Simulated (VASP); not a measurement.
# YCo5: input slips in a magnetic run and what they do, part 2 of 2

Some runs on the magnet YCo5 get a fault in the input on purpose. Which of them show, and how? The starting structure is a measured crystal structure from the Crystallography Open Database. The reference starts from ferromagnetic moments.

VASP 6.6.1.

Results so far: reference 1.53 μB on Co; spin polarisation switched off 0.00 μB on Co; a total moment fixed by a leftover tag 0.00 μB on Co.

## Step 5: Run with a k mesh far too coarse

Level of this step: PBEsol, spin-polarised from a ferromagnetic start; plane waves and PAW (Y_sv, Co) (VASP).

A slip made on purpose: a k mesh far too coarse. Against step 2 the input has a 1×1×1 mesh (also changed: NELM, NCORE and KPAR).

The input, INCAR:

```
SYSTEM = YCo5
PREC = Accurate
ENCUT = 400
EDIFF = 1E-07
NELM = 60
ISMEAR = 1
SIGMA = 0.15
LREAL = .FALSE.
ALGO = Normal
GGA = PS
NBANDS = 44
ISPIN = 2
MAGMOM = 0 2.4 2.4 2.4 2.4 2.4
LASPH = .TRUE.
LMAXMIX = 4
LORBIT = 11
LWAVE = .FALSE.
LCHARG = .FALSE.
NCORE = 8
```

The input, POSCAR:

```
YCo5
1.0
    4.9420000000      0.0000000000      0.0000000000
   -2.4710000000      4.2798975455      0.0000000000
    0.0000000000      0.0000000000      3.9760000000
Y Co
1 5
Direct
    0.0000000000      0.0000000000      0.0000000000
    0.0000000000      0.5000000000      0.5000000000
    0.5000000000      0.5000000000      0.5000000000
    0.5000000000      0.0000000000      0.5000000000
    0.6666666667      0.3333333333      0.0000000000
    0.3333333333      0.6666666667      0.0000000000
```

The input, KPOINTS:

```
Automatic mesh
0
Gamma
1 1 1
0 0 0
```

PAW data sets: Y_sv and Co (PBE family, release 64).

The run is started by

```console
$ mpirun -np 8 vasp_std
```

The log of the run:

```text
[banner, memory and clock lines left out]
running    8 mpi-ranks, on    1 nodes
[...]
[... a notice as in an earlier step ...]

 [... a notice as in an earlier step ...]

 LDA part: xc-table for (Slater+PW92), standard interpolation
 POSCAR, INCAR and KPOINTS ok, starting setup
[...]
entering main loop
       N       E                     dE             d eps       ncg     rms          rms(c)
DAV:   1     0.383981930272E+03    0.38398E+03   -0.20343E+04   176   0.130E+03
DAV:   2    -0.181064599457E+02   -0.40209E+03   -0.37786E+03   176   0.320E+02
DAV:   3    -0.469771316574E+02   -0.28871E+02   -0.26266E+02   200   0.105E+02
DAV:   4    -0.480186720199E+02   -0.10415E+01   -0.10277E+01   264   0.177E+01
[...]
DAV:  58    -0.440080396672E+02    0.71627E-05   -0.35540E-05   280   0.290E-02    0.167E+00
DAV:  59    -0.440089385631E+02   -0.89890E-03   -0.25075E-05   224   0.893E-02    0.169E+00
DAV:  60    -0.440094019824E+02   -0.46342E-03   -0.16604E-05   252   0.443E-02
|                                                                             |
|           W    W    AA    RRRRR   N    N  II  N    N   GGGG   !!!           |
|           W    W   A  A   R    R  NN   N  II  NN   N  G    G  !!!           |
|           W    W  A    A  R    R  N N  N  II  N N  N  G       !!!           |
|           W WW W  AAAAAA  RRRRR   N  N N  II  N  N N  G  GGG   !            |
|           WW  WW  A    A  R   R   N   NN  II  N   NN  G    G                |
|           W    W  A    A  R    R  N    N  II  N    N   GGGG   !!!           |
|                                                                             |
|     The electronic self-consistency was not achieved in the given           |
|     number of steps (NELM). The forces and other quantities evaluated       |
|     might not be reliable so examine the results carefully. If you find     |
|     spurious results, we suggest increasing NELM, if you were close to      |
|     convergence or switching to a different ALGO or adjusting the           |
|     density mixing parameters otherwise.                                    |
|                                                                             |

   1 F= -.44009402E+02 E0= -.43990353E+02  d E =-.571481E-01  mag=     2.0688
```

It took 17 s on 8 MPI ranks of Intel Xeon 6975P-C (Granite Rapids), shared host; peak memory 0.95 GiB.

From OUTCAR (step 5):

```text
  Total        0.3238988      0.3238988    -18.6993451      0.0000000      0.0000000      0.0000000
  in kB        6.1707424      6.1707424   -356.2496846      0.0000000      0.0000000      0.0000000
  external PRESSURE =    -114.6360666 kB  Pullay stress =       0.0000000 kB

 POSITION                                       TOTAL-FORCE (eV/Angst)
 -----------------------------------------------------------------------------------
      0.00000      0.00000      0.00000         0.000000      0.000000      0.000000
     -1.23550      2.13995      1.98800         0.000000      0.000000      0.000000
      1.23550      2.13995      1.98800         0.000000      0.000000      0.000000
      2.47100      0.00000      1.98800         0.000000      0.000000      0.000000
      2.47100      1.42663      0.00000        -0.000000      0.000000      0.000000
     -0.00000      2.85327      0.00000         0.000000     -0.000000      0.000000
 -----------------------------------------------------------------------------------
    total drift:                               -0.000000      0.000000     -0.000000

  FREE ENERGIE OF THE ION-ELECTRON SYSTEM (eV)
  ---------------------------------------------------
  free  energy   TOTEN  =       -44.0094019824 eV

  energy  without entropy=      -43.9522538350  energy(sigma->0) =      -43.99035260

 magnetization (x)
# of ion       s       p       d       f       tot
--------------------------------------------------
    1       -0.005  -0.030  -0.113  -0.001  -0.150
    2       -0.008  -0.012   0.767   0.000   0.747
    3       -0.008  -0.012   0.767   0.000   0.747
    4       -0.008  -0.012   0.767   0.000   0.747
    5       -0.007  -0.023   0.450   0.000   0.421
    6       -0.007  -0.023   0.450   0.000   0.421
--------------------------------------------------
tot         -0.044  -0.112   3.089  -0.001   2.932

[... 1 part as in an earlier step ...]

[... 2 further parts left out ...]
[key lines of the parts left out:]
E-fermi :   8.2187
```

The electronic loop didn't reach EDIFF within its 60 cycles (NELM).

## Step 6: Run with a smearing far too wide

A slip made on purpose: a smearing far too wide. Against step 2 the input has ISMEAR = -1 and SIGMA = 0.8 (also changed: NELM).

INCAR: that of step 5 with these lines changed.

```diff
@@ -5,4 +5,4 @@
 NELM = 60
-ISMEAR = 1
-SIGMA = 0.15
+ISMEAR = -1
+SIGMA = 0.8
 LREAL = .FALSE.
@@ -18,2 +18,2 @@
 LCHARG = .FALSE.
-NCORE = 8
+KPAR = 8
```

POSCAR is that of step 5.

The input, KPOINTS:

```
Automatic mesh
0
Gamma
8 8 8
0 0 0
```

The run is started by

```console
$ mpirun -np 8 vasp_std
```

The log of the run:

```text
[... set-up lines as in an earlier step ...]
 entering main loop
       N       E                     dE             d eps       ncg     rms          rms(c)
DAV:   1     0.374472344697E+03    0.37447E+03   -0.20608E+04  8800   0.132E+03
DAV:   2    -0.295474376649E+02   -0.40402E+03   -0.37950E+03  8816   0.325E+02
DAV:   3    -0.595634019434E+02   -0.30016E+02   -0.27764E+02 10012   0.107E+02
DAV:   4    -0.608764136793E+02   -0.13130E+01   -0.12997E+01 13296   0.188E+01
[...]
DAV:  17    -0.552210985224E+02    0.22874E-06   -0.66451E-06 12276   0.211E-02    0.179E-02
DAV:  18    -0.552210977314E+02    0.79102E-06   -0.25905E-06 13608   0.224E-02    0.960E-03
DAV:  19    -0.552210977465E+02   -0.15101E-07   -0.51338E-07  9656   0.830E-03
   1 F= -.55221098E+02 E0= -.46756954E+02  d E =-.169283E+02  mag=    -0.0002
```

Run time: 27 s. Hardware: 8 MPI ranks; peak memory 2.7 GiB; 3.5 min of CPU time.

Parts of OUTCAR (step 6):

```text
  Total        0.2121476      0.2121476     -0.3557973      0.0000000     -0.0000000      0.0000000
  in kB        4.0417207      4.0417207     -6.7784552      0.0000000     -0.0000000      0.0000000
  external PRESSURE =       0.4349954 kB  Pullay stress =       0.0000000 kB

 POSITION                                       TOTAL-FORCE (eV/Angst)
 -----------------------------------------------------------------------------------
      0.00000      0.00000      0.00000        -0.000000      0.000000      0.000000
     -1.23550      2.13995      1.98800        -0.000000      0.000000      0.000000
      1.23550      2.13995      1.98800        -0.000000      0.000000      0.000000
      2.47100      0.00000      1.98800        -0.000000      0.000000      0.000000
      2.47100      1.42663      0.00000        -0.000000      0.000000      0.000000
     -0.00000      2.85327      0.00000         0.000000      0.000000     -0.000000
 -----------------------------------------------------------------------------------
    total drift:                               -0.000000      0.000000     -0.000000

  FREE ENERGIE OF THE ION-ELECTRON SYSTEM (eV)
  ---------------------------------------------------
  free  energy   TOTEN  =       -55.2210977465 eV

  energy  without entropy=      -38.2928103543  energy(sigma->0) =      -46.75695405

 magnetization (x)
# of ion       s       p       d       f       tot
--------------------------------------------------
    1        0.000   0.000   0.000  -0.000   0.000
    2       -0.000   0.000  -0.000   0.000  -0.000
    3       -0.000   0.000  -0.000   0.000  -0.000
    4       -0.000   0.000  -0.000   0.000  -0.000
    5        0.000  -0.000  -0.000   0.000  -0.000
    6        0.000  -0.000  -0.000   0.000  -0.000
--------------------------------------------------
tot          0.000   0.000  -0.000  -0.000  -0.000

[... 2 parts as in an earlier step ...]

[... 1 further part left out ...]
[key lines of the parts left out:]
E-fermi :   7.6459
```

A smearing far too wide: the moments inside the Co spheres have a mean size of 0.00 μB, and the cell carries 0.00 μB, with no gap.

## Step 7: Run with too few electronic steps

A slip made on purpose: too few electronic steps. Against step 2 the input has NELM = 5.

INCAR: that of step 6 with these lines changed.

```diff
@@ -4,5 +4,5 @@
 EDIFF = 1E-07
-NELM = 60
-ISMEAR = -1
-SIGMA = 0.8
+NELM = 5
+ISMEAR = 1
+SIGMA = 0.15
 LREAL = .FALSE.
```

POSCAR is that of step 6.

KPOINTS is that of step 6.

The run is started by

```console
$ mpirun -np 8 vasp_std
```

The log of the run:

```text
[... set-up lines as in an earlier step ...]
 entering main loop
       N       E                     dE             d eps       ncg     rms          rms(c)
[... 4 cycles as in an earlier step ...]
DAV:   5    -0.529261856003E+02   -0.21995E-01   -0.21972E-01 11204   0.235E+00
 [... a notice as in an earlier step ...]

   1 F= -.52926186E+02 E0= -.52925155E+02  d E =-.309069E-02  mag=     8.6040
```

Run time: 8.2 s. Hardware: 8 MPI ranks; peak memory 2.5 GiB.

From OUTCAR (step 7):

```text
  Total     -364.5152848   -364.5152848   -354.0123803      0.0000000     -0.0000000      0.0000000
  in kB    -6944.5456423  -6944.5456422  -6744.4500562      0.0000000     -0.0000000      0.0000000
  external PRESSURE =   -6877.8471136 kB  Pullay stress =       0.0000000 kB

 POSITION                                       TOTAL-FORCE (eV/Angst)
 -----------------------------------------------------------------------------------
      0.00000      0.00000      0.00000        -0.000000      0.000000      0.000000
     -1.23550      2.13995      1.98800         0.000000      0.000000      0.000000
      1.23550      2.13995      1.98800        -0.000000      0.000000      0.000000
      2.47100      0.00000      1.98800         0.000000      0.000000      0.000000
      2.47100      1.42663      0.00000        -0.000000      0.000000      0.000000
     -0.00000      2.85327      0.00000         0.000000      0.000000     -0.000000
 -----------------------------------------------------------------------------------
    total drift:                               -0.000000      0.000000     -0.000000

  FREE ENERGIE OF THE ION-ELECTRON SYSTEM (eV)
  ---------------------------------------------------
  free  energy   TOTEN  =       -52.9261856003 eV

  energy  without entropy=      -52.9230949117  energy(sigma->0) =      -52.92515537

 magnetization (x)
# of ion       s       p       d       f       tot
--------------------------------------------------
    1       -0.007  -0.045  -0.157   0.007  -0.202
    2        0.005   0.022   1.789   0.000   1.816
    3        0.005   0.022   1.789   0.000   1.816
    4        0.005   0.022   1.789   0.000   1.816
    5        0.016   0.016   1.730   0.000   1.763
    6        0.016   0.016   1.730   0.000   1.763
--------------------------------------------------
tot          0.041   0.053   8.670   0.007   8.771

[... 2 parts as in an earlier step ...]

[... 1 further part left out ...]
[key lines of the parts left out:]
E-fermi :   9.5460
```

The electronic loop didn't reach EDIFF within its 5 cycles (NELM).

## Step 8: Comparison

```csv
run,ended,mean size of the moment on Y (μB),mean size of the moment on Co (μB),cell (μB),gap on the mesh (eV),core minutes
reference,converged,0.31,1.53,7.14,none,3.73
spin polarisation switched off,converged,0.0,0.0,-,none,1.79
a total moment fixed by a leftover tag,converged,0.0,0.0,0.0,-,4.0
a k mesh far too coarse,not converged,-,-,-,-,2.29
a smearing far too wide,converged,0.0,0.0,0.0,none,3.6
too few electronic steps,not converged,-,-,-,-,1.09
```

Core minutes are wall time times ranks of the run shown, on a shared host.

## Step 9: Results

* mean size of the moment on Co, reference: 1.53 μB
* mean size of the moment on Co, spin polarisation switched off: 0.00 μB
* mean size of the moment on Co, a total moment fixed by a leftover tag: 0.00 μB
* mean size of the moment on Co, a smearing far too wide: 0.00 μB
* run with a k mesh far too coarse: not converged
* run with too few electronic steps: not converged

The runs with a k mesh far too coarse and too few electronic steps didn't converge. Finished, but with signs in the output that stand out against the reference: spin polarisation switched off, with the Co moment changed from 1.53 to 0.00 μB and the energy by +130 meV an atom (signs: no moments, where the reference has up to 1.54 μB and a stress of up to 19.4 GPa); a total moment fixed by a leftover tag, with the Co moment changed from 1.53 to 0.00 μB and the energy by +130 meV an atom (signs: a largest site moment of 0.01 μB against 1.54 μB and a stress of up to 19.4 GPa); a smearing far too wide, with the Co moment changed from 1.53 to 0.00 μB (signs: a largest site moment of 0.00 μB against 1.54 μB, a stress that differs by up to 10.3 GPa and a large entropy term in the energy). Further runs on this material are not shown.

[Lines on the potential files, build, host, timing and source positions are cut from VASP's logs without a mark.]

[Logs are printed without paths, hosts, clocks, repeated set-up lines and the standing remarks that a program may print on its own settings, such as how far it seeks lower states.]

[Hosts, paths, dates, database ids (printed as entryN), source tags and the programs' standing remarks are cut or masked in the printed files.]
